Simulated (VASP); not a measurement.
# KRb3 (Pm-3m) in VASP: single point with PBEsol

Aim: the single point of KRb3 with PBEsol.

Program: VASP 6.6.1. These are calculated values, not measurements. Logs are shortened: lines on timing, memory, paths and dates and some standing lists are left out, and cuts for length are marked.

## (1) The cell of the first run

It takes space group Pm-3m (No. 221, cubic). The conventional cell has a = 7.141 Å, b = 7.141 Å, c = 7.141 Å, α = 90.00°, β = 90.00°, γ = 90.00°.

## (2) Single point, PBEsol

File INCAR:

```
PREC = Accurate ; ENCUT = 520
EDIFF = 1E-6 ; ISMEAR = 0
SIGMA = 0.1 ; LREAL = F
LASPH = T ; NELM = 80
ALGO = Fast ; ISIF = 2
LWAVE = F ; LCHARG = F
GGA = PS ; NBANDS = 26
```

File KPOINTS:

```
Automatic mesh
0
Gamma
  6 6 6
```

File POSCAR:

```
KRb3
1.0
    7.1414850800      0.0000000000      0.0000000000
    0.0000000000      7.1414850800      0.0000000000
    0.0000000000      0.0000000000      7.1414850800
K Rb
1 3
Direct
    0.0000000000      0.0000000000      0.0000000000
    0.0000000000      0.5000000000      0.5000000000
    0.5000000000      0.0000000000      0.5000000000
    0.5000000000      0.5000000000      0.0000000000
```

Potentials or basis: VASP PAW PBE potentials, release 64 (K_sv, Rb_sv).

The run is started by

```console
$ cat potpaw_PBE.64/K_sv/POTCAR potpaw_PBE.64/Rb_sv/POTCAR > POTCAR
$ mpirun -np 1 vasp_std > vasp.out
```

OUTCAR:

```text
PREC = Accurate
   ENCUT = 520
   EDIFF = 1E-6
   ISMEAR = 0
   LREAL = F
   LASPH = T
   NELM = 80
   ISIF = 2
   GGA = PS

 ion  position               nearest neighbor table
   1  0.000  0.000  0.000-
   2  0.000  0.500  0.500-   3 5.05   4 5.05   4 5.05   3 5.05   3 5.05   4 5.05   4 5.05   3 5.05

   3  0.500  0.000  0.500-   2 5.05   4 5.05   4 5.05   2 5.05   4 5.05   4 5.05   2 5.05   2 5.05

   4  0.500  0.500  0.000-   2 5.05   3 5.05   2 5.05   3 5.05   3 5.05   3 5.05   2 5.05   2 5.05

  LATTYP: Found a simple cubic cell.
 ALAT       =     7.1414850800

  Lattice vectors:

 A1 = (   7.1414850800,   0.0000000000,   0.0000000000)
 A2 = (   0.0000000000,   7.1414850800,   0.0000000000)
 A3 = (   0.0000000000,   0.0000000000,   7.1414850800)

Analysis of symmetry for initial positions (statically):
=====================================================================
 Subroutine PRICEL returns:
 Original cell was already a primitive cell.

 Routine SETGRP: Setting up the symmetry group for a
 simple cubic supercell.

 Subroutine GETGRP returns: Found 48 space group operations
 (whereof 48 operations were pure point group operations)
 out of a pool of 48 trial point group operations.

The static configuration has the point symmetry O_h .

Analysis of symmetry for dynamics (positions and initial velocities):
=====================================================================
 Subroutine PRICEL returns:
 Original cell was already a primitive cell.

 Routine SETGRP: Setting up the symmetry group for a
 simple cubic supercell.

 Subroutine GETGRP returns: Found 48 space group operations
 (whereof 48 operations were pure point group operations)
 out of a pool of 48 trial point group operations.

The dynamic configuration has the point symmetry O_h .

 Subroutine INISYM returns: Found 48 space group operations
 (whereof 48 operations are pure point group operations),
 and found     1 'primitive' translations

----------------------------------------------------------------------------------------

                                     Primitive cell

  volume of cell :     364.2215

  direct lattice vectors                    reciprocal lattice vectors
     7.141485080  0.000000000  0.000000000     0.140026898  0.000000000  0.000000000
     0.000000000  7.141485080  0.000000000     0.000000000  0.140026898  0.000000000
     0.000000000  0.000000000  7.141485080     0.000000000  0.000000000  0.140026898

  length of vectors
     7.141485080  7.141485080  7.141485080     0.140026898  0.140026898  0.140026898

  position of ions in fractional coordinates (direct lattice)
     0.000000000  0.000000000  0.000000000
     0.000000000  0.500000000  0.500000000
     0.500000000  0.000000000  0.500000000
     0.500000000  0.500000000  0.000000000

  ion indices of the primitive-cell ions
   primitive index   ion index
                 1           1
                 2           2
                 3           3
                 4           4

----------------------------------------------------------------------------------------

 KPOINTS: Automatic mesh

Automatic generation of k-mesh.
 Grid dimensions read from file:
 generate k-points for:    6    6    6

 Generating k-lattice:

  Cartesian coordinates                     Fractional coordinates (reciprocal lattice)
     0.023337816  0.000000000  0.000000000     0.166666667  0.000000000  0.000000000
     0.000000000  0.023337816  0.000000000     0.000000000  0.166666667  0.000000000
     0.000000000  0.000000000  0.023337816     0.000000000  0.000000000  0.166666667

  Length of vectors
     0.023337816  0.023337816  0.023337816

  Shift w.r.t. Gamma in fractional coordinates (k-lattice)
     0.000000000  0.000000000  0.000000000

 Subroutine IBZKPT returns following result:
 ===========================================

 Found     20 irreducible k-points:

 Following reciprocal coordinates:
            Coordinates               Weight
  0.000000  0.000000  0.000000      1.000000
  0.166667  0.000000  0.000000      6.000000
  0.333333  0.000000  0.000000      6.000000
  0.500000  0.000000  0.000000      3.000000
  0.166667  0.166667  0.000000     12.000000
  0.333333  0.166667  0.000000     24.000000
[... 12 lines left out ...]
  0.500000  0.500000  0.333333      6.000000
  0.500000  0.500000  0.500000      1.000000
   k-points           NKPTS =     20   k-points in BZ     NKDIM =     20   number of bands    NBANDS=     26
   number of dos      NEDOS =    301   number of ions     NIONS =      4
   total plane-waves  NPLWV = 157464
   dimension x,y,z NGX =    54 NGY =   54 NGZ =   54
   dimension x,y,z NGXF=   108 NGYF=  108 NGZF=  108
   ions per type =               1   3
   NGX,Y,Z   is equivalent  to a cutoff of  12.57, 12.57, 12.57 a.u.
   NGXF,Y,Z  is equivalent  to a cutoff of  25.14, 25.14, 25.14 a.u.
 SYSTEM =  unknown system
   PREC   = accura    normal or accurate (medium, high low for compatibility)
   ISTART =      0    job   : 0-new  1-cont  2-samecut
   ICHARG =      2    charge: 1-file 2-atom 10-const
   ISPIN  =      1    spin polarized calculation?
   LNONCOLLINEAR =      F non collinear calculations
   LSORBIT =      F    spin-orbit coupling
   LASPH  =      T    aspherical Exc in radial PAW
   ENCUT  =  520.0 eV  38.22 Ry    6.18 a.u.  13.28 13.28 13.28*2*pi/ulx,y,z
   NELM   =     80;   NELMIN=  2; NELMDL= -5     # of ELM steps
   EDIFF  = 0.1E-05   stopping-criterion for ELM
   LREAL  =      F    real-space projection
   EDIFFG = 0.1E-04   stopping-criterion for IOM
   NSW    =      0    number of steps for IOM
   IBRION =     -1    ionic relax: 0-MD 1-quasi-New 2-CG
   NFREE  =      0    steps in history (QN), initial steepest desc. (CG)
   ISIF   =      2    stress and relaxation
   ISYM   =      2    0-nonsym 1-usesym 2-fastsym
   POTIM  = 0.5000    time-step for ionic-motion
   TEBEG  =    0.0;   TEEND  =   0.0 temperature during run
   PSTRESS=    0.0 pullay stress
   NELECT =      36.0000    total number of electrons
   NUPDOWN=      -1.0000    fix difference up-down
   EMIN   =  10.00;   EMAX   =-10.00  energy-range for DOS
   EFERMI =   0.00;   METHOD = LEGACY
   ISMEAR =     0;   SIGMA  =   0.10  broadening in eV -4-tet -1-fermi 0-gaus
   EFERMI_NEDOS =   21; number of points for ismear=-14 and -15
   IALGO  =     68    algorithm
   IMIX   =      4    mixing-type and parameters
     AMIX     =   0.40;   BMIX     =  1.00
     AMIX_MAG =   1.60;   BMIX_MAG =  1.00
  volume/ion in A,a.u.               =      91.06       614.47
  Fermi-wavevector in a.u.,A,eV,Ry     =   0.756927  1.430384  7.795294  0.572938
  Thomas-Fermi vector in A             =   1.855158
   LORBIT       =      0    0 simple, 1 ext, 2 COOP (PROOUT), +10 PAW based schemes
   GGA     = PS    functional components
   LHFCALC =     F    Hartree Fock is set to
   AEXX    =    0.0000 exact exchange contribution
   IVDW    =     0    specifies the selected vdW correction
   LEPSILON=     F    determine dielectric tensor
   LRPA    =     F    only Hartree local field effects (RPA)
 non-spin polarized calculation
 RMM-DIIS sequential band-by-band and
 Gauss-broadening in eV      SIGMA  =   0.10
  energy-cutoff  :      520.00
  volume of cell :      364.22
 maximum number of plane-waves:      9890
 NGX is ok and might be reduce to    54
   NGX = 27   NGY = 27   NGZ = 27

 number of electron      35.9999998 magnetization

 Free energy of the ion-electron system (eV)
  ---------------------------------------------------
  ext. energy  EPLUGINS =         0.00000000
  ---------------------------------------------------
  free energy    TOTEN  =        -4.18539851 eV

  energy without entropy =       -4.16630484  energy(sigma->0) =       -4.17585167

 E-fermi :  -0.2118     XC(G=0):  -5.4379

 val. band max:       -0.2439237378   @ k =   0.3333   0.3333   0.1667
 cond. band min:      -0.2003084569   @ k =   0.5000   0.5000   0.3333
 fundamental gap:      0.0436152809
 Fermi energy:        -0.2117537299

 k-point     1 :       0.0000    0.0000    0.0000
  band No.  band energies     occupation
      1     -32.3148      2.00000
      2     -29.0369      2.00000
      3     -29.0332      2.00000
      4     -29.0332      2.00000
      5     -15.8516      2.00000
      6     -15.8516      2.00000
[... 18 lines left out ...]
     25       1.7609      0.00000
     26       1.7609      0.00000

 k-point     2 :       0.1667    0.0000    0.0000
  band No.  band energies     occupation
      1     -32.3148      2.00000
      2     -29.0367      2.00000
      3     -29.0334      2.00000
      4     -29.0332      2.00000
      5     -15.8516      2.00000
      6     -15.8516      2.00000
[... 18 lines left out ...]
     25       1.6948      0.00000
     26       1.8313      0.00000

 k-point     3 :       0.3333    0.0000    0.0000
  band No.  band energies     occupation
      1     -32.3148      2.00000
      2     -29.0361      2.00000
      3     -29.0340      2.00000
      4     -29.0332      2.00000
      5     -15.8517      2.00000
      6     -15.8516      2.00000
[... 18 lines left out ...]
     25       2.0400      0.00000
     26       2.2805      0.00000

 k-point     4 :       0.5000    0.0000    0.0000
  band No.  band energies     occupation
      1     -32.3148      2.00000
      2     -29.0357      2.00000
      3     -29.0344      2.00000
      4     -29.0332      2.00000
      5     -15.8517      2.00000
      6     -15.8516      2.00000
[... 18 lines left out ...]
     25       2.2999      0.00000
     26       2.3252      0.00000
[... 380 lines left out ...]
      1     -32.3148      2.00000
      2     -29.0347      2.00000
      3     -29.0344      2.00000
      4     -29.0341      2.00000
      5     -15.8518      2.00000
      6     -15.8517      2.00000
[... 18 lines left out ...]
     25       2.7425      0.00000
     26       2.7821      0.00000

 k-point    19 :       0.5000    0.5000    0.3333
  band No.  band energies     occupation
      1     -32.3148      2.00000
      2     -29.0344      2.00000
      3     -29.0344      2.00000
      4     -29.0344      2.00000
      5     -15.8518      2.00000
      6     -15.8518      2.00000
[... 18 lines left out ...]
     25       3.0532      0.00000
     26       3.0719      0.00000

 k-point    20 :       0.5000    0.5000    0.5000
  band No.  band energies     occupation
      1     -32.3148      2.00000
      2     -29.0344      2.00000
      3     -29.0344      2.00000
      4     -29.0344      2.00000
      5     -15.8518      2.00000
      6     -15.8518      2.00000
[... 18 lines left out ...]
     25       3.2625      0.00000
     26       3.2805      0.00000

------------------------ aborting loop because EDIFF is reached ----------------------------------------

  FORCE on cell =-STRESS in cart. coord.  units (eV):
  Direction    XX          YY          ZZ          XY          YZ          ZX
  --------------------------------------------------------------------------------------
  -------------------------------------------------------------------------------------
  Total       -0.5681994     -0.5681994     -0.5681994      0.0000000      0.0000000      0.0000000
  in kB       -2.4994576     -2.4994576     -2.4994576      0.0000000      0.0000000      0.0000000
  external PRESSURE =      -2.4994576 kB  Pullay stress =       0.0000000 kB

 VOLUME and BASIS-vectors are now :
 -----------------------------------------------------------------------------
  energy-cutoff  :      520.00
  volume of cell :      364.22
      direct lattice vectors                 reciprocal lattice vectors
     7.141485080  0.000000000  0.000000000     0.140026898  0.000000000  0.000000000
     0.000000000  7.141485080  0.000000000     0.000000000  0.140026898  0.000000000
     0.000000000  0.000000000  7.141485080     0.000000000  0.000000000  0.140026898

 POSITION                                       TOTAL-FORCE (eV/Angst)
 -----------------------------------------------------------------------------------
      0.00000      0.00000      0.00000         0.000000      0.000000      0.000000
      0.00000      3.57074      3.57074         0.000000      0.000000      0.000000
      3.57074      0.00000      3.57074         0.000000      0.000000      0.000000
      3.57074      3.57074      0.00000         0.000000      0.000000      0.000000
 -----------------------------------------------------------------------------------
    total drift:                                0.000000      0.000000      0.000000

  FREE ENERGIE OF THE ION-ELECTRON SYSTEM (eV)
  ---------------------------------------------------
  free  energy   TOTEN  =        -4.1853985093 eV

  energy  without entropy=       -4.1663048396  energy(sigma->0) =       -4.17585167
```

Wall time 5.4 min (1 thread of Oxide Virtual Turin-like, shared host); peak memory 0.44 GiB.

What came out:

```
Free energy            : -4.1854 eV
Pressure               : -0.2 GPa
Band gap on the k mesh : zero (bands 18 and 19 overlap by 0.91 eV)
```

Caveat: the PAW data sets were made with another functional, which shifts forces and pressure a little.

The gap in the log of VASP goes by the Fermi energy; the results here count the filled bands.